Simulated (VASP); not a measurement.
# CaP2Ru2 (I4/mmm) in VASP: notebook

Runs on CaP2Ru2. Level: PBEsol. Tasks: single point.

Program: VASP 6.6.1. These are calculated values, not measurements. Logs are shortened: lines on timing, memory, paths and dates and some standing lists are left out, and cuts for length are marked.

**1. The cell of the first run**

It takes space group I4/mmm (No. 139, tetragonal). The conventional cell has a = 3.942 Å, b = 3.942 Å, c = 9.172 Å, α = 90.00°, β = 90.00°, γ = 90.00°. Within 4.0 Å of Ca (site symmetry 4/mmm) lie 10 P at 3.01 to 3.44 Å and 8 Ru at 3.02 Å and 4 Ca at 3.94 Å. P (site symmetry 4mm) has 4 Ru at 2.28 Å and 1 P at 2.29 Å and 4 Ca at 3.01 Å within 3.1 Å. Ru (site symmetry -4m2) has 4 P at 2.28 Å and 4 Ru at 2.79 Å and 4 Ca at 3.02 Å within 3.1 Å.

**2. Single point, PBEsol (14.25 Å³/atom)**

File INCAR:

```
SYSTEM = CaP2Ru2
ALGO = Normal ; EDIFF = 1E-6
ENCUT = 520 ; GGA = PS
ISIF = 2 ; ISMEAR = 0
LASPH = .TRUE. ; LCHARG = .FALSE.
LREAL = .FALSE. ; LWAVE = .FALSE.
NBANDS = 32 ; NELM = 80
PREC = Accurate ; SIGMA = 0.1
```

File KPOINTS:

```
k-points
0
G
  12 12 12
  0 0 0
```

File POSCAR:

```
CaP2Ru2
1.0
   -1.9707587214      1.9707587214      4.5860613890
    1.9707587214     -1.9707587214      4.5860613890
    1.9707587214      1.9707587214     -4.5860613890
Ca P Ru
1 2 2
Direct
    0.0000000000      0.0000000000      0.0000000000
    0.6249378373      0.6249378373      0.0000000000
    0.3750621627      0.3750621627      0.0000000000
    0.7500000000      0.2500000000      0.5000000000
    0.2500000000      0.7500000000      0.5000000000
```

Potentials or basis: VASP PAW PBE potentials, release 64 (Ca_sv, P, Ru_pv).

Command:

```
$ cat potpaw_PBE.64/Ca_sv/POTCAR potpaw_PBE.64/P/POTCAR potpaw_PBE.64/Ru_pv/POTCAR > POTCAR
$ mpirun -np 1 vasp_std > vasp.out
```

OUTCAR:

```text
SYSTEM = CaP2Ru2
   EDIFF = 1E-6
   ENCUT = 520
   GGA = PS
   ISIF = 2
   ISMEAR = 0
   LASPH = .TRUE.
   LREAL = .FALSE.
   NELM = 80
   PREC = Accurate

 ion  position               nearest neighbor table
   1  0.000  0.000  0.000-   2 3.01   2 3.01   3 3.01   3 3.01   2 3.01   2 3.01   3 3.01   3 3.01
                             5 3.02   4 3.02   5 3.02   4 3.02   4 3.02   4 3.02   5 3.02   5 3.02
   2  0.625  0.625  0.000-   5 2.28   4 2.28   4 2.28   5 2.28   3 2.29   1 3.01   1 3.01   1 3.01
                             1 3.01
   3  0.375  0.375  0.000-   5 2.28   4 2.28   4 2.28   5 2.28   2 2.29   1 3.01   1 3.01   1 3.01
                             1 3.01
   4  0.750  0.250  0.500-   3 2.28   2 2.28   3 2.28   2 2.28   5 2.79   5 2.79   5 2.79   5 2.79
                             1 3.02   1 3.02   1 3.02   1 3.02
   5  0.250  0.750  0.500-   3 2.28   2 2.28   3 2.28   2 2.28   4 2.79   4 2.79   4 2.79   4 2.79
                             1 3.02   1 3.02   1 3.02   1 3.02

  LATTYP: Found a body centered tetragonal cell.
 ALAT       =     3.9415174428
 C/A-ratio  =     2.3270537074

  Lattice vectors:

 A1 = (  -1.9707587214,   1.9707587214,   4.5860613890)
 A2 = (   1.9707587214,  -1.9707587214,   4.5860613890)
 A3 = (   1.9707587214,   1.9707587214,  -4.5860613890)

Analysis of symmetry for initial positions (statically):
=====================================================================
 Subroutine PRICEL returns:
 Original cell was already a primitive cell.

 Routine SETGRP: Setting up the symmetry group for a
 body centered tetragonal supercell.

 Subroutine GETGRP returns: Found 16 space group operations
 (whereof 16 operations were pure point group operations)
 out of a pool of 16 trial point group operations.

The static configuration has the point symmetry D_4h.

Analysis of symmetry for dynamics (positions and initial velocities):
=====================================================================
 Subroutine PRICEL returns:
 Original cell was already a primitive cell.

 Routine SETGRP: Setting up the symmetry group for a
 body centered tetragonal supercell.

 Subroutine GETGRP returns: Found 16 space group operations
 (whereof 16 operations were pure point group operations)
 out of a pool of 16 trial point group operations.

The dynamic configuration has the point symmetry D_4h.

 Subroutine INISYM returns: Found 16 space group operations
 (whereof 16 operations are pure point group operations),
 and found     1 'primitive' translations
[... 101 lines left out ...]
   EDIFF  = 0.1E-05   stopping-criterion for ELM
   LREAL  =      F    real-space projection
   EDIFFG = 0.1E-04   stopping-criterion for IOM
   NSW    =      0    number of steps for IOM
   IBRION =     -1    ionic relax: 0-MD 1-quasi-New 2-CG
   NFREE  =      0    steps in history (QN), initial steepest desc. (CG)
   ISIF   =      2    stress and relaxation
   ISYM   =      2    0-nonsym 1-usesym 2-fastsym
   POTIM  = 0.5000    time-step for ionic-motion
   TEBEG  =    0.0;   TEEND  =   0.0 temperature during run
   PSTRESS=    0.0 pullay stress
   NELECT =      48.0000    total number of electrons
   NUPDOWN=      -1.0000    fix difference up-down
   EMIN   =  10.00;   EMAX   =-10.00  energy-range for DOS
   EFERMI =   0.00;   METHOD = LEGACY
   ISMEAR =     0;   SIGMA  =   0.10  broadening in eV -4-tet -1-fermi 0-gaus
   EFERMI_NEDOS =   21; number of points for ismear=-14 and -15
   IALGO  =     38    algorithm
   IMIX   =      4    mixing-type and parameters
     AMIX     =   0.40;   BMIX     =  1.00
     AMIX_MAG =   1.60;   BMIX_MAG =  1.00
  volume/ion in A,a.u.               =      14.25        96.16
  Fermi-wavevector in a.u.,A,eV,Ry     =   1.435158  2.712055 28.023619  2.059678
  Thomas-Fermi vector in A             =   2.554487
   LORBIT       =      0    0 simple, 1 ext, 2 COOP (PROOUT), +10 PAW based schemes
   GGA     = PS    functional components
   LHFCALC =     F    Hartree Fock is set to
   AEXX    =    0.0000 exact exchange contribution
   IVDW    =     0    specifies the selected vdW correction
   LEPSILON=     F    determine dielectric tensor
   LRPA    =     F    only Hartree local field effects (RPA)
 non-spin polarized calculation
 Gauss-broadening in eV      SIGMA  =   0.10
  energy-cutoff  :      520.00
  volume of cell :       71.25
 maximum number of plane-waves:      1949
   NGX = 19   NGY = 19   NGZ = 19

 number of electron      48.0000006 magnetization

 Free energy of the ion-electron system (eV)
  ---------------------------------------------------
  ext. energy  EPLUGINS =         0.00000000
  ---------------------------------------------------
  free energy    TOTEN  =       -38.54976441 eV

  energy without entropy =      -38.54201470  energy(sigma->0) =      -38.54588956

 E-fermi :  10.4699     XC(G=0): -12.4703

 val. band max:       10.4650816699   @ k =  -0.1667   0.4167   0.1667
 cond. band min:      10.4926300820   @ k =  -0.2500   0.2500   0.1667
 fundamental gap:      0.0275484121
 Fermi energy:        10.4698991440

 k-point     1 :       0.0000    0.0000    0.0000
  band No.  band energies     occupation
      1     -32.5265      2.00000
      2     -32.5265      2.00000
      3     -32.1747      2.00000
      4     -32.1432      2.00000
      5     -32.1432      2.00000
      6     -32.0723      2.00000
[... 829 lines left out ...]
     31      15.7772      0.00000
     32      15.9876      0.00000

 [... further k-points ...]

------------------------ aborting loop because EDIFF is reached ----------------------------------------

  FORCE on cell =-STRESS in cart. coord.  units (eV):
  Direction    XX          YY          ZZ          XY          YZ          ZX
  --------------------------------------------------------------------------------------
  -------------------------------------------------------------------------------------
  Total        7.1834180      7.1834180      7.1882944      0.0000000      0.0000000      0.0000000
  in kB      161.5380930    161.5380930    161.6477518      0.0000000      0.0000000      0.0000000
  external PRESSURE =     161.5746459 kB  Pullay stress =       0.0000000 kB

 VOLUME and BASIS-vectors are now :
 -----------------------------------------------------------------------------
  energy-cutoff  :      520.00
  volume of cell :       71.25
      direct lattice vectors                 reciprocal lattice vectors
    -1.970758721  1.970758721  4.586061389     0.000000000  0.253709394  0.109026015
     1.970758721 -1.970758721  4.586061389     0.253709394  0.000000000  0.109026015
     1.970758721  1.970758721 -4.586061389     0.253709394  0.253709394  0.000000000

 POSITION                                       TOTAL-FORCE (eV/Angst)
 -----------------------------------------------------------------------------------
      0.00000      0.00000      0.00000        -0.000000     -0.000000      0.000000
      0.00000      0.00000      5.73201         0.000000      0.000000     -0.010838
      0.00000      0.00000      3.44012         0.000000      0.000000      0.010838
      0.00000      1.97076      2.29303        -0.000000     -0.000000      0.000000
      1.97076      0.00000      2.29303        -0.000000     -0.000000      0.000000
 -----------------------------------------------------------------------------------
    total drift:                                0.000000     -0.000000     -0.000000

  FREE ENERGIE OF THE ION-ELECTRON SYSTEM (eV)
  ---------------------------------------------------
  free  energy   TOTEN  =       -38.5497644115 eV

  energy  without entropy=      -38.5420146988  energy(sigma->0) =      -38.54588956
```

OSZICAR:

```text
N       E                     dE             d eps       ncg     rms          rms(c)
DAV:   1     0.490653883342E+03    0.49065E+03   -0.26538E+04 10432   0.155E+03
DAV:   2    -0.192999857231E+02   -0.50995E+03   -0.49167E+03 11288   0.454E+02
DAV:   3    -0.394297654031E+02   -0.20130E+02   -0.19616E+02 13672   0.887E+01
DAV:   4    -0.402096432116E+02   -0.77988E+00   -0.77769E+00 16968   0.133E+01
DAV:   5    -0.402183064619E+02   -0.86633E-02   -0.86598E-02 13312   0.139E+00    0.294E+01
DAV:   6    -0.389831024761E+02    0.12352E+01   -0.10282E+01 12800   0.216E+01    0.822E+00
DAV:   7    -0.386389058018E+02    0.34420E+00   -0.24421E+00 12240   0.109E+01    0.774E+00
DAV:   8    -0.385541893451E+02    0.84716E-01   -0.31225E-01 12600   0.376E+00    0.939E-01
DAV:   9    -0.385502493556E+02    0.39400E-02   -0.26788E-02 14696   0.855E-01    0.295E-01
DAV:  10    -0.385497484372E+02    0.50092E-03   -0.36548E-03 13272   0.368E-01    0.156E-01
DAV:  11    -0.385497563297E+02   -0.78926E-05   -0.37706E-04 14536   0.978E-02    0.707E-02
DAV:  12    -0.385497662357E+02   -0.99060E-05   -0.22838E-05 13656   0.286E-02    0.245E-02
DAV:  13    -0.385497644461E+02    0.17896E-05   -0.11083E-05 11912   0.214E-02    0.598E-03
DAV:  14    -0.385497644115E+02    0.34653E-07   -0.60957E-07  8280   0.453E-03
   1 F= -.38549764E+02 E0= -.38545890E+02  d E =-.774971E-02
```

stdout:

```text
POSCAR found type information on POSCAR CaP Ru
 POSCAR found :  3 types and       5 ions
 scaLAPACK will be used
 -----------------------------------------------------------------------------
|                                                                             |
|                                                                             |
|     You enforced a specific xc type in the INCAR file but a different       |
|     I HOPE YOU KNOW WHAT YOU ARE DOING!                                     |
|                                                                             |
 -----------------------------------------------------------------------------

 LDA part: xc-table for (Slater+PW92), standard interpolation
 POSCAR, INCAR and KPOINTS ok, starting setup
 FFT: planning ... GRIDC
 FFT: planning ... GRID_SOFT
 FFT: planning ... GRID
 WAVECAR not read
 entering main loop
```

Wall time 12 min (1 thread of Intel Xeon 8259CL, shared host); peak memory 0.5 GiB.

Results:

| Property | Result |
| --- | --- |
| Free energy | -38.5498 eV |
| Pressure | 16.2 GPa |
| Largest force | 0.011 eV/Å |
| Band gap on the k mesh | zero (bands 24 and 25 overlap by 2.41 eV) |

Forces on the atoms (eV/Å):
```
Ca   0.000  0.000  0.000
P    0.000  0.000 -0.011
P    0.000  0.000  0.011
Ru   0.000  0.000  0.000
Ru   0.000  0.000  0.000
```

Caveat: the cell stands under pressure; the PAW data sets were made with another functional, which shifts forces and pressure a little.

**3. Single point, PBEsol (14.72 Å³/atom)**

This run uses another cell than the first one, of 14.72 Å³/atom.

File INCAR:

```
SYSTEM = CaP2Ru2
PREC = Accurate
ENCUT = 520
EDIFF = 1E-6
ISMEAR = 0
SIGMA = 0.1
LREAL = .FALSE.
LASPH = .TRUE.
NELM = 80
ALGO = Normal
ISIF = 2
LWAVE = .FALSE.
LCHARG = .TRUE.
GGA = PS
LELF = .TRUE.
LVHAR = .TRUE.
NBANDS = 32
```

File KPOINTS:

```
Automatic mesh
0
G
  12 12 12
  0 0 0
```

File POSCAR:

```
CaP2Ru2
1.0
   -1.9874095973      1.9874095973      4.6582036792
    1.9874095973     -1.9874095973      4.6582036792
    1.9874095973      1.9874095973     -4.6582036792
Ca P Ru
1 2 2
Direct
    0.0000000000      0.0000000000      0.0000000000
    0.6265856094      0.6265856094      0.0000000000
    0.3734143906      0.3734143906      0.0000000000
    0.7500000000      0.2500000000      0.5000000000
    0.2500000000      0.7500000000      0.5000000000
```

Potentials or basis: VASP PAW PBE potentials, release 64 (Ca_sv, P, Ru_pv).

Command:

```
$ cat potpaw_PBE.64/Ca_sv/POTCAR potpaw_PBE.64/P/POTCAR potpaw_PBE.64/Ru_pv/POTCAR > POTCAR
$ mpirun -np 1 vasp_std > vasp.out
```

OUTCAR:

```text
SYSTEM = CaP2Ru2
   PREC = Accurate
   ENCUT = 520
   EDIFF = 1E-6
   ISMEAR = 0
   LREAL = .FALSE.
   LASPH = .TRUE.
   NELM = 80
   ISIF = 2
   GGA = PS

 ion  position               nearest neighbor table
   1  0.000  0.000  0.000-   2 3.05   2 3.05   2 3.05   3 3.05   2 3.05   3 3.05   3 3.05   3 3.05
                             5 3.06   4 3.06   5 3.06   4 3.06   4 3.06   4 3.06   5 3.06   5 3.06
   2  0.627  0.627  0.000-   4 2.30   5 2.30   5 2.30   4 2.30   3 2.36   1 3.05   1 3.05   1 3.05
                             1 3.05
   3  0.373  0.373  0.000-   4 2.30   5 2.30   5 2.30   4 2.30   2 2.36   1 3.05   1 3.05   1 3.05
                             1 3.05
   4  0.750  0.250  0.500-   2 2.30   3 2.30   3 2.30   2 2.30   5 2.81   5 2.81   5 2.81   5 2.81
                             1 3.06   1 3.06   1 3.06   1 3.06
   5  0.250  0.750  0.500-   2 2.30   3 2.30   3 2.30   2 2.30   4 2.81   4 2.81   4 2.81   4 2.81
                             1 3.06   1 3.06   1 3.06   1 3.06

  LATTYP: Found a body centered tetragonal cell.
 ALAT       =     3.9748191946
 C/A-ratio  =     2.3438568907

  Lattice vectors:

 A1 = (  -1.9874095973,   1.9874095973,   4.6582036792)
 A2 = (   1.9874095973,  -1.9874095973,   4.6582036792)
[... 186 lines left out ...]
 fundamental gap:      0.0169302155
 Fermi energy:        10.0582171998

 k-point     1 :       0.0000    0.0000    0.0000
  band No.  band energies     occupation
      1     -32.8998      2.00000
      2     -32.8998      2.00000
      3     -32.5541      2.00000
      4     -32.5483      2.00000
      5     -32.5483      2.00000
      6     -32.4613      2.00000
[... 829 lines left out ...]
     31      15.2043      0.00000
     32      15.3751      0.00000

 [... further k-points ...]

------------------------ aborting loop because EDIFF is reached ----------------------------------------

  FORCE on cell =-STRESS in cart. coord.  units (eV):
  Direction    XX          YY          ZZ          XY          YZ          ZX
  --------------------------------------------------------------------------------------
  -------------------------------------------------------------------------------------
  Total        4.3936098      4.3936098      4.3476660      0.0000000     -0.0000000      0.0000000
  in kB       95.6486473     95.6486473     94.6484530      0.0000000     -0.0000000      0.0000000
  external PRESSURE =      95.3152492 kB  Pullay stress =       0.0000000 kB

 VOLUME and BASIS-vectors are now :
 -----------------------------------------------------------------------------
  energy-cutoff  :      520.00
  volume of cell :       73.60
      direct lattice vectors                 reciprocal lattice vectors
    -1.987409597  1.987409597  4.658203679     0.000000000  0.251583770  0.107337513
     1.987409597 -1.987409597  4.658203679     0.251583770  0.000000000  0.107337513
     1.987409597  1.987409597 -4.658203679     0.251583770  0.251583770  0.000000000

 POSITION                                       TOTAL-FORCE (eV/Angst)
 -----------------------------------------------------------------------------------
      0.00000      0.00000      0.00000        -0.000000     -0.000000      0.000000
      0.00000      0.00000      5.83753         0.000000      0.000000     -0.007536
      0.00000      0.00000      3.47888        -0.000000     -0.000000      0.007536
      0.00000      1.98741      2.32910        -0.000000     -0.000000      0.000000
      1.98741      0.00000      2.32910        -0.000000     -0.000000      0.000000
 -----------------------------------------------------------------------------------
    total drift:                                0.000000     -0.000000     -0.000000

  FREE ENERGIE OF THE ION-ELECTRON SYSTEM (eV)
  ---------------------------------------------------
  free  energy   TOTEN  =       -38.7372989298 eV

  energy  without entropy=      -38.7295522563  energy(sigma->0) =      -38.73342559
```

Run time: 11 min. Hardware: 1 thread of Intel Xeon 8259CL, shared host; peak memory 0.51 GiB.

Results:

| Property | Result |
| --- | --- |
| Free energy | -38.7373 eV |
| Pressure | 9.5 GPa |
| Largest force | 0.008 eV/Å |
| Band gap on the k mesh | zero (bands 24 and 25 overlap by 2.36 eV) |

Forces on the atoms (eV/Å):
```
Ca   0.000  0.000  0.000
P    0.000  0.000 -0.008
P    0.000  0.000  0.008
Ru   0.000  0.000  0.000
Ru   0.000  0.000  0.000
```

Caveat: the cell stands under pressure; the PAW data sets were made with another functional, which shifts forces and pressure a little.

(Part 1 of 2 ends here.)

The gap in the log of VASP goes by the Fermi energy; the results here count the filled bands.